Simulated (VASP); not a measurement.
# GaBi in VASP: a series of runs, part 2 of 2

VASP 6.6.1. The steps go on from the part before.

## Step 3: Work function, RPBE

INCAR

```
SYSTEM = GaBi
PREC = Accurate
ENCUT = 520
EDIFF = 1E-7
ISMEAR = -1
SIGMA = 0.05
LREAL = .FALSE.
LASPH = .TRUE.
NELM = 60
ALGO = Fast
ISIF = 2
LWAVE = .FALSE.
LCHARG = .TRUE.
LDIPOL = .TRUE.
IDIPOL = 3
DIPOL = 0.5 0.5 0.500
GGA = RP
LELF = .TRUE.
LVHAR = .TRUE.
LVACPOTAV = .TRUE.
```

KPOINTS

```
regular mesh
0
G
  5 5 1
  0 0 0
```

POSCAR

```
GaBi
1.0
    4.5009669468      0.0000000000      0.0000000000
   -2.2504834734      3.8979517175      0.0000000000
    0.0000000000      0.0000000000     23.2688042766
Bi Ga
3 3
Direct
    0.3333333333      0.6666666667      0.3223199573
    0.6666666667      0.3333333333      0.4802577730
    0.0000000000      0.0000000000      0.6381955888
    0.6666666667      0.3333333333      0.3618044112
    0.0000000000      0.0000000000      0.5197422270
    0.3333333333      0.6666666667      0.6776800427
```

Potentials or basis: VASP PAW PBE potentials, release 64 (Bi_d, Ga_d).

Run with:

```sh
cat potpaw_PBE.64/Bi_d/POTCAR potpaw_PBE.64/Ga_d/POTCAR > POTCAR
mpirun -np 1 vasp_std > vasp.out
```

OUTCAR:

```text
SYSTEM = GaBi
   PREC = Accurate
   ENCUT = 520
   EDIFF = 1E-7
   ISMEAR = -1
   LREAL = .FALSE.
   LASPH = .TRUE.
   NELM = 60
   ISIF = 2
   GGA = RP

 ion  position               nearest neighbor table
   1  0.333  0.667  0.322-   4 2.76   4 2.76   4 2.76
   2  0.667  0.333  0.480-   4 2.76   5 2.76   5 2.76   5 2.76
   3  0.000  0.000  0.638-   6 2.76   5 2.76   6 2.76   6 2.76
   4  0.667  0.333  0.362-   1 2.76   1 2.76   2 2.76   1 2.76
   5  0.000  0.000  0.520-   3 2.76   2 2.76   2 2.76   2 2.76
   6  0.333  0.667  0.678-   3 2.76   3 2.76   3 2.76

  LATTYP: Found a hexagonal cell.
 ALAT       =     4.5009669468
 C/A-ratio  =     5.1697345374

  Lattice vectors:

 A1 = (   4.5009669468,   0.0000000000,   0.0000000000)
 A2 = (  -2.2504834734,   3.8979517175,   0.0000000000)
 A3 = (   0.0000000000,   0.0000000000,  23.2688042766)

Analysis of symmetry for initial positions (statically):
=====================================================================
 Subroutine PRICEL returns:
 Original cell was already a primitive cell.

 Routine SETGRP: Setting up the symmetry group for a
 hexagonal supercell.

 Subroutine GETGRP returns: Found  6 space group operations
 (whereof  6 operations were pure point group operations)
 out of a pool of 24 trial point group operations.

The static configuration has the point symmetry C_3v.

Analysis of symmetry for dynamics (positions and initial velocities):
=====================================================================
 Subroutine PRICEL returns:
 Original cell was already a primitive cell.

 Routine SETGRP: Setting up the symmetry group for a
 hexagonal supercell.

 Subroutine GETGRP returns: Found  6 space group operations
[... 113 lines left out ...]
  Fermi-wavevector in a.u.,A,eV,Ry     =   0.966487  1.826395 12.709151  0.934096
  Thomas-Fermi vector in A             =   2.096292
   LORBIT       =      0    0 simple, 1 ext, 2 COOP (PROOUT), +10 PAW based schemes
   GGA     = RP    functional components
   LHFCALC =     F    Hartree Fock is set to
   AEXX    =    0.0000 exact exchange contribution
   IVDW    =     0    specifies the selected vdW correction
   LEPSILON=     F    determine dielectric tensor
   LRPA    =     F    only Hartree local field effects (RPA)
 non-spin polarized calculation
 RMM-DIIS sequential band-by-band and
  energy-cutoff  :      520.00
  volume of cell :      408.24
 maximum number of plane-waves:     11085
 NGX is ok and might be reduce to    36
   NGX = 17   NGY = 17   NGZ = 87

 number of electron      84.0000002 magnetization

 dipolmoment           0.000000      0.000000     -0.104619 electrons x Angstroem

 Free energy of the ion-electron system (eV)
  ---------------------------------------------------
  ext. energy  EPLUGINS =         0.00000000
  ---------------------------------------------------
  free energy    TOTEN  =       -17.10158832 eV

  energy without entropy =      -17.07978720  energy(sigma->0) =      -17.09068776

 E-fermi :  -0.0206     XC(G=0):  -4.7365

 val. band max:       -0.0956797329   @ k =   0.0000   0.0000   0.0000
 cond. band min:       0.0476247155   @ k =   0.4000   0.2000   0.0000
 fundamental gap:      0.1433044483
 Fermi energy:        -0.0206026129

 k-point     1 :       0.0000    0.0000    0.0000
  band No.  band energies     occupation
      1     -22.8284      2.00000
      2     -22.7908      2.00000
      3     -22.7908      2.00000
      4     -22.7638      2.00000
      5     -22.7638      2.00000
      6     -22.5490      2.00000
[... 254 lines left out ...]
     49       4.2809      0.00000
     50       4.3254      0.00000

------------------------ aborting loop because EDIFF is reached ----------------------------------------

  FORCE on cell =-STRESS in cart. coord.  units (eV):
  Direction    XX          YY          ZZ          XY          YZ          ZX
  --------------------------------------------------------------------------------------
  -------------------------------------------------------------------------------------
  Total        3.3395045      3.3395045      3.6700658      0.0000000      0.0000000     -0.0000000
  in kB       13.1061841     13.1061841     14.4035016      0.0000000      0.0000000     -0.0000000
  external PRESSURE =      13.5386233 kB  Pullay stress =       0.0000000 kB

 VOLUME and BASIS-vectors are now :
 -----------------------------------------------------------------------------
  energy-cutoff  :      520.00
  volume of cell :      408.24
      direct lattice vectors                 reciprocal lattice vectors
     4.500966947  0.000000000  0.000000000     0.222174482  0.128272497  0.000000000
    -2.250483473  3.897951717  0.000000000     0.000000000  0.256544994  0.000000000
     0.000000000  0.000000000 23.268804277     0.000000000  0.000000000  0.042975994

 POSITION                                       TOTAL-FORCE (eV/Angst)
 -----------------------------------------------------------------------------------
     -0.00000      2.59863      7.50000         0.000000     -0.000000     -0.407683
      2.25048      1.29932     11.17502        -0.000000     -0.000000      0.387520
      0.00000      0.00000     14.85005         0.000000     -0.000000      0.769062
      2.25048      1.29932      8.41876        -0.000000     -0.000000     -0.168441
      0.00000      0.00000     12.09378         0.000000     -0.000000     -0.434360
     -0.00000      2.59863     15.76880        -0.000000      0.000000     -0.146098
 -----------------------------------------------------------------------------------
    total drift:                               -0.000003      0.000002      0.000934

  FREE ENERGIE OF THE ION-ELECTRON SYSTEM (eV)
  ---------------------------------------------------
  free  energy   TOTEN  =       -17.1015883231 eV

  energy  without entropy=      -17.0797871996  energy(sigma->0) =      -17.09068776

 vacuum level on the upper side and lower side of the slab         3.470         4.548
```

OSZICAR:

```text
N       E                     dE             d eps       ncg     rms          rms(c)
DAV:   1     0.790362586234E+03    0.79036E+03   -0.41572E+04   556   0.181E+03
DAV:   2     0.872520810663E+02   -0.70311E+03   -0.68991E+03   516   0.473E+02
DAV:   3    -0.111480460685E+02   -0.98400E+02   -0.95696E+02   592   0.182E+02
[... 17 lines left out ...]
RMM:  21    -0.171015863278E+02   -0.92830E-05   -0.17836E-06   476   0.383E-03    0.343E-04
RMM:  22    -0.171015875359E+02   -0.12082E-05   -0.65104E-07   436   0.258E-03    0.246E-04
RMM:  23    -0.171015880669E+02   -0.53091E-06   -0.20891E-07   419   0.213E-03    0.178E-04
RMM:  24    -0.171015882637E+02   -0.19686E-06   -0.15292E-07   396   0.160E-03    0.118E-04
RMM:  25    -0.171015883231E+02   -0.59377E-07   -0.51911E-08   371   0.133E-03
   1 F= -.17101588E+02 E0= -.17090688E+02  d E =-.218011E-01
```

It took 7.7 min on 1 thread of AMD EPYC 7R13 (Zen 3), shared host; peak memory 0.51 GiB.

What came out:

```
Free energy                     : -17.1016 eV
Largest force                   : 0.769 eV/Å
Band gap on the k mesh          : none (metal or under the smearing width)
Work function of the upper face : 3.49 eV
Work function of the lower face : 4.57 eV
```

Forces in eV/Å, atoms in the order of the input:
```
Bi   0.000  0.000 -0.408
Bi   0.000  0.000  0.388
Bi   0.000  0.000  0.769
Ga   0.000  0.000 -0.168
Ga   0.000  0.000 -0.434
Ga   0.000  0.000 -0.146
```

Caveat: the PAW data sets were made with another functional, which shifts forces and pressure a little; spin-orbit coupling is left out, which moves the levels of the heavy elements.
